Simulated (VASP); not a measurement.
# Settings for MgSe: energy along a vibration (SMASS = -2)

MgSe, Fm-3m (no. 225), atoms displaced along the mode, 2 atoms in the cell. LDA, energy along a line of displacements; PAW potentials Se, Mg (LDA set). VASP 6.6.1.

Wanted: harmonic frequency within 1 %.

Space group without the displacement: Fm-3m (no. 225); Mode: optical mode at Gamma along [111].

POSCAR of the starting run:
```
MgSe
1.0
    0.0000000000      2.7255000000      2.7255000000
    2.7255000000      0.0000000000      2.7255000000
    2.7255000000      2.7255000000      0.0000000000
Se Mg
1 1
Direct
    0.4980058887      0.4980058887      0.4980058887
    0.0064792003      0.0064792003      0.0064792003

    0.0027174752   0.0027174752   0.0027174752
   -0.0088295302  -0.0088295302  -0.0088295302
```

The series start from k mesh: 5 × 5 × 5; Cutoff (eV): 280; Step along the mode (Å): 0.02; Precision and projection: Accurate, reciprocal space. Each series keeps the choices made before it, and each single choice may use up half of a tolerance.

## k mesh

| k mesh | Harmonic frequency (THz) | Time (s) |
|---|---|---|
| 2 × 2 × 2 | 4.02 | 7.8 |
| 3 × 3 × 3 | 5.018 | 11 |
| 4 × 4 × 4 | 5.222 | 14 |
| 5 × 5 × 5 | 5.287 | 21 |
| 6 × 6 × 6 | 5.309 | 37 |
| 8 × 8 × 8 (reference) | 5.319 | 72 |

Chosen: 6 × 6 × 6, the loosest value from which every tighter one stays within half of the tolerance.

## Cutoff (eV)

| Cutoff (eV) | Harmonic frequency (THz) | Time (s) |
|---|---|---|
| 150 | 5.206 | 11 |
| 180 | 5.336 | 25 |
| 210 | 5.373 | 25 |
| 250 | 5.318 | 31 |
| 280 | 5.309 | 37 |
| 320 (reference) | 5.31 | 35 |

Chosen: 250.

## Precision and projection

| Precision and projection | Harmonic frequency (THz) | Time (s) |
|---|---|---|
| Accurate, reciprocal space | 5.319 | 41 |
| Normal, reciprocal space | 5.317 | 13 |
| Normal, Auto | 5.28 | 18 |

Chosen: Normal, reciprocal space, the fastest of those that stay within half of the tolerance.

Also changed on the way: Step along the mode (Å): 0.08.

## All choices together

| Input | Harmonic frequency (THz) | Time (s) |
|---|---|---|
| defaults on a coarse mesh (naive) | 5.076 | 2.0 |
| chosen settings | 5.317 | 13 |
| reference settings throughout | 5.32 | 60 |

The tolerance is met.

## The input

INCAR:
```
ALGO     = Normal         # electronic algorithm
EDIFF    = 1E-7           # SCF threshold, eV
ENCUT    = 250            # plane-wave cutoff, eV
GGA      = CA             # functional
IBRION   = 0              # ionic algorithm
ISMEAR   = 0              # smearing method
ISYM     = 0            
IWAVPR   = 11           
KPAR     = 2            
LASPH    = True           # aspherical terms in the spheres
LCHARG   = False          # write CHGCAR
LREAL    = False          # projectors in reciprocal space
LWAVE    = False          # write WAVECAR
NELMIN   = 4            
NSW      = 9              # ionic steps
POTIM    = 1              # step
PREC     = Normal         # precision mode
SIGMA    = 0.03           # smearing width, eV
SMASS    = -2            
```

KPOINTS:
```
Automatic mesh
0
Gamma
  6 6 6
  0 0 0
```

POSCAR:
```
MgSe
1.0
    0.0000000000      2.7255000000      2.7255000000
    2.7255000000      0.0000000000      2.7255000000
    2.7255000000      2.7255000000      0.0000000000
Se Mg
1 1
Direct
    0.4920235548      0.4920235548      0.4920235548
    0.0259168012      0.0259168012      0.0259168012

    0.0108699007   0.0108699007   0.0108699007
   -0.0353181208  -0.0353181208  -0.0353181208
```

Commands:
```
cat potpaw_LDA.64/Se/POTCAR potpaw_LDA.64/Mg/POTCAR > POTCAR
mpirun -np 2 vasp_std > vasp.out
```

The chosen input took VASP 6.6.1 13 s on 2 cores (Intel Xeon Platinum 8259CL @ 2.50GHz (Skylake/Cascade Lake)), a shared host.

## An input that fails: POTIM multiplies the typed steps tenfold

It runs to its end, but against the unchanged starting input it is off by 610 % in the harmonic frequency.

Changes against the starting input:
```
- POTIM = 1
+ POTIM = 10
```
